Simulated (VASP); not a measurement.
# TiOs (Pm-3m) in VASP: further runs

TiOs is run at these levels: r2SCAN; tasks: single point.

Program: VASP 6.6.1. These are calculated values, not measurements. Logs are shortened: lines on timing, memory, paths and dates and some standing lists are left out, and cuts for length are marked.

### Step 1. The cell of the first run

The structure is cubic, space group Pm-3m (No. 221). The conventional cell has a = 3.018 Å, b = 3.018 Å, c = 3.018 Å, α = 90.00°, β = 90.00°, γ = 90.00°. Within 3.4 Å of Ti (site symmetry m-3m) lie 8 Os at 2.61 Å and 6 Ti at 3.02 Å. Os (site symmetry m-3m) has 8 Ti at 2.61 Å and 6 Os at 3.02 Å within 3.4 Å.

### Step 2. Single point, r2SCAN

File POSCAR:

```
TiOs
1.0
    3.0175409600      0.0000000000      0.0000000000
    0.0000000000      3.0175409600      0.0000000000
    0.0000000000      0.0000000000      3.0175409600
Ti Os
1 1
Direct
    0.5000000000      0.5000000000      0.5000000000
    0.0000000000      0.0000000000      0.0000000000
```

File INCAR.step1:

```
PREC = Accurate
ENCUT = 520
ISMEAR = -1
SIGMA = 0.1
LREAL = F
LASPH = T
NELM = 100
NBANDS = 17
GGA = PE
ALGO = Normal
EDIFF = 1E-4
LWAVE = T
LCHARG = F
```

File INCAR.step2:

```
PREC = Accurate
ENCUT = 520
EDIFF = 1E-6
ISMEAR = -1
SIGMA = 0.1
LREAL = F
LASPH = T
NELM = 100
ALGO = Normal
ISIF = 2
LWAVE = F
LCHARG = T
METAGGA = R2SCAN
LMIXTAU = T
LELF = T
LVHAR = T
NBANDS = 17
ISTART = 1
```

File KPOINTS:

```
regular mesh
0
Gamma
  11 11 11
```

Potentials or basis: VASP PAW PBE potentials, release 64 (Ti_sv, Os).

The run is started by

```bash
$ cat potpaw_PBE.64/Ti_sv/POTCAR potpaw_PBE.64/Os/POTCAR > POTCAR
$ cp INCAR.step1 INCAR
$ mpirun -np 1 vasp_std > vasp.out
$ cp INCAR.step2 INCAR
$ mpirun -np 1 vasp_std > vasp.out
```

OUTCAR:

```text
PREC = Accurate
   ENCUT = 520
   EDIFF = 1E-6
   ISMEAR = -1
   LREAL = F
   LASPH = T
   NELM = 100
   ISIF = 2
   METAGGA = R2SCAN
   ISTART = 1

 ion  position               nearest neighbor table
   1  0.500  0.500  0.500-   2 2.61   2 2.61   2 2.61   2 2.61   2 2.61   2 2.61   2 2.61   2 2.61

   2  0.000  0.000  0.000-   1 2.61   1 2.61   1 2.61   1 2.61   1 2.61   1 2.61   1 2.61   1 2.61

  LATTYP: Found a simple cubic cell.
 ALAT       =     3.0175409600

  Lattice vectors:

 A1 = (   3.0175409600,   0.0000000000,   0.0000000000)
 A2 = (   0.0000000000,   3.0175409600,   0.0000000000)
 A3 = (   0.0000000000,   0.0000000000,   3.0175409600)

Analysis of symmetry for initial positions (statically):
=====================================================================
 Subroutine PRICEL returns:
 Original cell was already a primitive cell.

 Routine SETGRP: Setting up the symmetry group for a
 simple cubic supercell.

 Subroutine GETGRP returns: Found 48 space group operations
 (whereof 48 operations were pure point group operations)
 out of a pool of 48 trial point group operations.

The static configuration has the point symmetry O_h .

Analysis of symmetry for dynamics (positions and initial velocities):
=====================================================================
 Subroutine PRICEL returns:
 Original cell was already a primitive cell.

 Routine SETGRP: Setting up the symmetry group for a
 simple cubic supercell.

 Subroutine GETGRP returns: Found 48 space group operations
 (whereof 48 operations were pure point group operations)
 out of a pool of 48 trial point group operations.

The dynamic configuration has the point symmetry O_h .

 Subroutine INISYM returns: Found 48 space group operations
 (whereof 48 operations are pure point group operations),
 and found     1 'primitive' translations

----------------------------------------------------------------------------------------

                                     Primitive cell

  volume of cell :      27.4764

  direct lattice vectors                    reciprocal lattice vectors
     3.017540960  0.000000000  0.000000000     0.331395667  0.000000000  0.000000000
     0.000000000  3.017540960  0.000000000     0.000000000  0.331395667  0.000000000
     0.000000000  0.000000000  3.017540960     0.000000000  0.000000000  0.331395667

  length of vectors
     3.017540960  3.017540960  3.017540960     0.331395667  0.331395667  0.331395667

  position of ions in fractional coordinates (direct lattice)
     0.500000000  0.500000000  0.500000000
     0.000000000  0.000000000  0.000000000

  ion indices of the primitive-cell ions
   primitive index   ion index
                 1           1
                 2           2

----------------------------------------------------------------------------------------

 KPOINTS: regular mesh

Automatic generation of k-mesh.
 Grid dimensions read from file:
 generate k-points for:   11   11   11

 Generating k-lattice:

  Cartesian coordinates                     Fractional coordinates (reciprocal lattice)
     0.030126879  0.000000000  0.000000000     0.090909091  0.000000000  0.000000000
     0.000000000  0.030126879  0.000000000     0.000000000  0.090909091  0.000000000
     0.000000000  0.000000000  0.030126879     0.000000000  0.000000000  0.090909091

  Length of vectors
     0.030126879  0.030126879  0.030126879

  Shift w.r.t. Gamma in fractional coordinates (k-lattice)
     0.000000000  0.000000000  0.000000000

 Subroutine IBZKPT returns following result:
 ===========================================

 Found     56 irreducible k-points:

 Following reciprocal coordinates:
            Coordinates               Weight
  0.000000  0.000000  0.000000      1.000000
  0.090909  0.000000  0.000000      6.000000
  0.181818  0.000000  0.000000      6.000000
  0.272727  0.000000  0.000000      6.000000
  0.363636  0.000000  0.000000      6.000000
  0.454545  0.000000  0.000000      6.000000
[... 16 lines left out ...]
  0.181818  0.090909  0.090909     24.000000
  0.272727  0.090909  0.090909     24.000000
 [... further k-points ...]
   k-points           NKPTS =     56   k-points in BZ     NKDIM =     56   number of bands    NBANDS=     17
   number of dos      NEDOS =    301   number of ions     NIONS =      2
   total plane-waves  NPLWV =  13824
   dimension x,y,z NGX =    24 NGY =   24 NGZ =   24
   dimension x,y,z NGXF=    48 NGYF=   48 NGZF=   48
   ions per type =               1   1
   NGX,Y,Z   is equivalent  to a cutoff of  13.22, 13.22, 13.22 a.u.
   NGXF,Y,Z  is equivalent  to a cutoff of  26.44, 26.44, 26.44 a.u.
 SYSTEM =  unknown system
   PREC   = accura    normal or accurate (medium, high low for compatibility)
   ISTART =      1    job   : 0-new  1-cont  2-samecut
   ICHARG =      0    charge: 1-file 2-atom 10-const
   ISPIN  =      1    spin polarized calculation?
   LNONCOLLINEAR =      F non collinear calculations
   LSORBIT =      F    spin-orbit coupling
   LASPH  =      T    aspherical Exc in radial PAW
   ENCUT  =  520.0 eV  38.22 Ry    6.18 a.u.   5.61  5.61  5.61*2*pi/ulx,y,z
   NELM   =    100;   NELMIN=  2; NELMDL=  0     # of ELM steps
   EDIFF  = 0.1E-05   stopping-criterion for ELM
   LREAL  =      F    real-space projection
   EDIFFG = 0.1E-04   stopping-criterion for IOM
   NSW    =      0    number of steps for IOM
   IBRION =     -1    ionic relax: 0-MD 1-quasi-New 2-CG
   NFREE  =      0    steps in history (QN), initial steepest desc. (CG)
   ISIF   =      2    stress and relaxation
   ISYM   =      2    0-nonsym 1-usesym 2-fastsym
   POTIM  = 0.5000    time-step for ionic-motion
   TEBEG  =    0.0;   TEEND  =   0.0 temperature during run
   PSTRESS=    0.0 pullay stress
   NELECT =      20.0000    total number of electrons
   NUPDOWN=      -1.0000    fix difference up-down
   EMIN   =  10.00;   EMAX   =-10.00  energy-range for DOS
   EFERMI =   0.00;   METHOD = LEGACY
   ISMEAR =    -1;   SIGMA  =   0.10  broadening in eV -4-tet -1-fermi 0-gaus
   EFERMI_NEDOS =   21; number of points for ismear=-14 and -15
   IALGO  =     38    algorithm
   IMIX   =      4    mixing-type and parameters
     AMIX     =   0.40;   BMIX     =  1.00
     AMIX_MAG =   1.60;   BMIX_MAG =  1.00
  volume/ion in A,a.u.               =      13.74        92.71
  Fermi-wavevector in a.u.,A,eV,Ry     =   1.472646  2.782897 29.506762  2.168686
  Thomas-Fermi vector in A             =   2.587635
   LORBIT       =      0    0 simple, 1 ext, 2 COOP (PROOUT), +10 PAW based schemes
   METAGGA = R2SCAN    functional components
   LHFCALC =     F    Hartree Fock is set to
   AEXX    =    0.0000 exact exchange contribution
   IVDW    =     0    specifies the selected vdW correction
   LEPSILON=     F    determine dielectric tensor
   LRPA    =     F    only Hartree local field effects (RPA)
 non-spin polarized calculation
  energy-cutoff  :      520.00
  volume of cell :       27.48
 maximum number of plane-waves:       752
 NGX is ok and might be reduce to    24
   NGX = 11   NGY = 11   NGZ = 11

 number of electron      19.9999999 magnetization

 Free energy of the ion-electron system (eV)
  ---------------------------------------------------
  ext. energy  EPLUGINS =         0.00000000
  ---------------------------------------------------
  free energy    TOTEN  =       -67.51473412 eV

  energy without entropy =      -67.50173776  energy(sigma->0) =      -67.50823594

 E-fermi :  10.2153     XC(G=0): -14.6200

 val. band max:       10.2064134120   @ k =   0.4545   0.4545   0.0909
 cond. band min:      10.2943458602   @ k =   0.3636   0.0909   0.0000
 fundamental gap:      0.0879324481
 Fermi energy:        10.2153386867

 k-point     1 :       0.0000    0.0000    0.0000
  band No.  band energies     occupation
      1     -49.0786      2.00000
      2     -24.1691      2.00000
      3     -24.1691      2.00000
      4     -24.1691      2.00000
      5       0.8710      2.00000
      6       4.2191      2.00000
[... 9 lines left out ...]
     16      20.0387      0.00000
     17      20.0387      0.00000

 k-point     2 :       0.0909    0.0000    0.0000
  band No.  band energies     occupation
      1     -49.0757      2.00000
      2     -24.1952      2.00000
      3     -24.1687      2.00000
      4     -24.1687      2.00000
      5       1.0716      2.00000
      6       4.3158      2.00000
[... 9 lines left out ...]
     16      19.3775      0.00000
     17      20.7039      0.00000

 k-point     3 :       0.1818    0.0000    0.0000
  band No.  band energies     occupation
      1     -49.0678      2.00000
      2     -24.2647      2.00000
      3     -24.1676      2.00000
      4     -24.1676      2.00000
      5       1.6416      2.00000
      6       4.5983      2.00000
[... 9 lines left out ...]
     16      17.8668      0.00000
     17      22.2823      0.00000

 k-point     4 :       0.2727    0.0000    0.0000
  band No.  band energies     occupation
      1     -49.0575      2.00000
      2     -24.3547      2.00000
      3     -24.1663      2.00000
      4     -24.1663      2.00000
      5       2.4796      2.00000
      6       5.0383      2.00000
[... 9 lines left out ...]
     16      16.2034      0.00000
     17      24.2543      0.00000
[... 343 lines left out ...]
      1     -49.0701      2.00000
      2     -24.2026      2.00000
      3     -24.1886      2.00000
      4     -24.1886      2.00000
      5       1.4594      2.00000
      6       4.5956      2.00000
[... 9 lines left out ...]
     16      20.4187      0.00000
     17      20.4187      0.00000

 k-point    23 :       0.1818    0.0909    0.0909
  band No.  band energies     occupation
      1     -49.0627      2.00000
      2     -24.2621      2.00000
      3     -24.1916      2.00000
      4     -24.1877      2.00000
      5       2.0020      2.00000
      6       4.8527      2.00000
[... 9 lines left out ...]
     16      18.8844      0.00000
     17      21.7435      0.00000

 k-point    24 :       0.2727    0.0909    0.0909
  band No.  band energies     occupation
      1     -49.0530      2.00000
      2     -24.3480      2.00000
      3     -24.1865      2.00000
      4     -24.1865      2.00000
      5       2.7889      2.00000
      6       5.2494      2.00000
[... 9 lines left out ...]
     16      17.0798      0.00000
     17      23.1638      0.00000

 [... further k-points ...]
[... 5 lines left out ...]
  --------------------------------------------------------------------------------------
  -------------------------------------------------------------------------------------
  Total        3.4024248      3.4024248      3.4024248      0.0000000      0.0000000      0.0000000
  in kB      198.3990539    198.3990539    198.3990539      0.0000000      0.0000000      0.0000000
  external PRESSURE =     198.3990539 kB  Pullay stress =       0.0000000 kB

 VOLUME and BASIS-vectors are now :
 -----------------------------------------------------------------------------
  energy-cutoff  :      520.00
  volume of cell :       27.48
      direct lattice vectors                 reciprocal lattice vectors
     3.017540960  0.000000000  0.000000000     0.331395667  0.000000000  0.000000000
     0.000000000  3.017540960  0.000000000     0.000000000  0.331395667  0.000000000
     0.000000000  0.000000000  3.017540960     0.000000000  0.000000000  0.331395667

 POSITION                                       TOTAL-FORCE (eV/Angst)
 -----------------------------------------------------------------------------------
      1.50877      1.50877      1.50877         0.000000      0.000000      0.000000
      0.00000      0.00000      0.00000         0.000000      0.000000      0.000000
 -----------------------------------------------------------------------------------
    total drift:                                0.000000      0.000000     -0.000000

  FREE ENERGIE OF THE ION-ELECTRON SYSTEM (eV)
  ---------------------------------------------------
  free  energy   TOTEN  =       -67.5147341243 eV

  energy  without entropy=      -67.5017377640  energy(sigma->0) =      -67.50823594
```

Wall time 47 s (1 thread of Intel Xeon Platinum 8488C (Sapphire Rapids), shared host); peak memory 0.16 GiB.

Results:

| Quantity | Value |
| --- | --- |
| Free energy | -67.5147 eV |
| Pressure | 19.8 GPa |
| Band gap on the k mesh | zero (bands 10 and 11 overlap by 0.83 eV) |

Caveat: the cell stands under pressure; the PAW data sets were made with another functional, which shifts forces and pressure a little; spin-orbit coupling is left out, which moves the levels of the heavy elements.

### Step 3. Single point, r2SCAN

This run uses another cell than the first one, of 14.03 Å³/atom.

File POSCAR:

```
TiOs
1.0
    3.0387919400      0.0000000000      0.0000000000
    0.0000000000      3.0387919400      0.0000000000
    0.0000000000      0.0000000000      3.0387919400
Ti Os
1 1
Direct
    0.5000000000      0.5000000000      0.5000000000
    0.0000000000      0.0000000000      0.0000000000
```

File INCAR.step1:

```
SYSTEM = TiOs
ALGO     = Normal         ! electronic algorithm
EDIFF    = 1E-4           ! SCF threshold, eV
ENCUT    = 520            ! plane-wave cutoff, eV
GGA      = PE             ! functional
ISMEAR   = -1             ! smearing method
LASPH    = .True.         ! aspherical terms in the spheres
LCHARG   = .False.        ! write CHGCAR
LREAL    = .False.        ! projectors in reciprocal space
LWAVE    = .True.         ! write WAVECAR
NBANDS   = 17             ! bands
NELM     = 80             ! most SCF steps
PREC     = Accurate       ! precision mode
SIGMA    = 0.1            ! smearing width, eV
```

File INCAR.step2:

```
SYSTEM = TiOs
ALGO     = Normal         ! electronic algorithm
EDIFF    = 1E-7           ! SCF threshold, eV
ENCUT    = 520            ! plane-wave cutoff, eV
ISIF     = 2              ! what is computed and relaxed
ISMEAR   = -1             ! smearing method
ISTART   = 1            
LASPH    = .True.         ! aspherical terms in the spheres
LCHARG   = .False.        ! write CHGCAR
LMIXTAU  = .True.       
LREAL    = .False.        ! projectors in reciprocal space
LWAVE    = .False.        ! write WAVECAR
METAGGA  = R2SCAN         ! meta-GGA
NBANDS   = 17             ! bands
NELM     = 80             ! most SCF steps
PREC     = Accurate       ! precision mode
SIGMA    = 0.1            ! smearing width, eV
```

File KPOINTS:

```
k-points
0
Gamma
  11 11 11
  0 0 0
```

Potentials or basis: VASP PAW PBE potentials, release 64 (Ti_sv, Os).

The run is started by

```bash
$ cat potpaw_PBE.64/Ti_sv/POTCAR potpaw_PBE.64/Os/POTCAR > POTCAR
$ cp INCAR.step1 INCAR
$ mpirun -np 1 vasp_std > vasp.out
$ cp INCAR.step2 INCAR
$ mpirun -np 1 vasp_std > vasp.out
```

OUTCAR:

```text
SYSTEM = TiOs
   EDIFF = 1E-7
   ENCUT = 520
   ISIF = 2
   ISMEAR = -1
   ISTART = 1
   LASPH = .True.
   LREAL = .False.
   METAGGA = R2SCAN
   NELM = 80
   PREC = Accurate

 ion  position               nearest neighbor table
   1  0.500  0.500  0.500-   2 2.63   2 2.63   2 2.63   2 2.63   2 2.63   2 2.63   2 2.63   2 2.63

   2  0.000  0.000  0.000-   1 2.63   1 2.63   1 2.63   1 2.63   1 2.63   1 2.63   1 2.63   1 2.63

  LATTYP: Found a simple cubic cell.
 ALAT       =     3.0387919400

  Lattice vectors:

 A1 = (   3.0387919400,   0.0000000000,   0.0000000000)
 A2 = (   0.0000000000,   3.0387919400,   0.0000000000)
[... 649 lines left out ...]
      5       2.5715      2.00000
      6       5.1102      2.00000
[... 9 lines left out ...]
     16      16.6096      0.00000
     17      22.6060      0.00000

 [... further k-points ...]
[... 5 lines left out ...]
  --------------------------------------------------------------------------------------
  -------------------------------------------------------------------------------------
  Total        2.2521338      2.2521338      2.2521338     -0.0000000      0.0000000     -0.0000000
  in kB      128.5884248    128.5884248    128.5884248     -0.0000000      0.0000000     -0.0000000
  external PRESSURE =     128.5884248 kB  Pullay stress =       0.0000000 kB

 VOLUME and BASIS-vectors are now :
 -----------------------------------------------------------------------------
  energy-cutoff  :      520.00
  volume of cell :       28.06
      direct lattice vectors                 reciprocal lattice vectors
     3.038791940  0.000000000  0.000000000     0.329078140  0.000000000  0.000000000
     0.000000000  3.038791940  0.000000000     0.000000000  0.329078140  0.000000000
     0.000000000  0.000000000  3.038791940     0.000000000  0.000000000  0.329078140

 POSITION                                       TOTAL-FORCE (eV/Angst)
 -----------------------------------------------------------------------------------
      1.51940      1.51940      1.51940         0.000000      0.000000      0.000000
      0.00000      0.00000      0.00000         0.000000      0.000000      0.000000
 -----------------------------------------------------------------------------------
    total drift:                                0.000000      0.000000     -0.000000

  FREE ENERGIE OF THE ION-ELECTRON SYSTEM (eV)
  ---------------------------------------------------
  free  energy   TOTEN  =       -67.5746478380 eV

  energy  without entropy=      -67.5614929167  energy(sigma->0) =      -67.56807038
```

OSZICAR.step1:

```text
N       E                     dE             d eps       ncg     rms          rms(c)
DAV:   1     0.180871239127E+03    0.18087E+03   -0.10424E+04  1936   0.136E+03
DAV:   2    -0.620715236230E+01   -0.18708E+03   -0.17976E+03  2017   0.389E+02
DAV:   3    -0.217525546866E+02   -0.15545E+02   -0.15229E+02  3044   0.102E+02
DAV:   4    -0.223324809041E+02   -0.57993E+00   -0.57799E+00  2246   0.159E+01
DAV:   5    -0.223485031264E+02   -0.16022E-01   -0.16019E-01  2478   0.235E+00    0.166E+01
DAV:   6    -0.211240035002E+02    0.12245E+01   -0.84421E+00  2003   0.309E+01    0.107E+01
DAV:   7    -0.206385125220E+02    0.48549E+00   -0.46319E+00  2722   0.170E+01    0.464E+00
DAV:   8    -0.204551102721E+02    0.18340E+00   -0.99377E-01  2031   0.101E+01    0.138E+00
DAV:   9    -0.204553844170E+02   -0.27414E-03   -0.85574E-02  2258   0.370E+00    0.417E-01
DAV:  10    -0.204561229853E+02   -0.73857E-03   -0.59766E-03  2647   0.711E-01    0.166E-01
DAV:  11    -0.204562096959E+02   -0.86711E-04   -0.67719E-04  2182   0.248E-01
   1 F= -.20456210E+02 E0= -.20448871E+02  d E =-.146768E-01
```

Wall time 52 s (1 thread of Intel Xeon Platinum 8488C (Sapphire Rapids), shared host); peak memory 0.16 GiB.

Results:

* Free energy: -67.5746 eV
* Pressure: 12.9 GPa
* Band gap on the k mesh: zero (bands 10 and 11 overlap by 0.74 eV)

Levels at points of the mesh, in eV from the Fermi level:
```tsv
k point	band 8	band 9	band 10	band 11	band 12	band 13
(0.00, 0.00, 0.00)	-1.54	-1.54	-1.54	2.15	2.15	3.98
```

Caveat: the cell stands under pressure; the PAW data sets were made with another functional, which shifts forces and pressure a little; spin-orbit coupling is left out, which moves the levels of the heavy elements.

(Part 1 of 2 ends here.)

The gap in the log of VASP goes by the Fermi energy; the results here count the filled bands.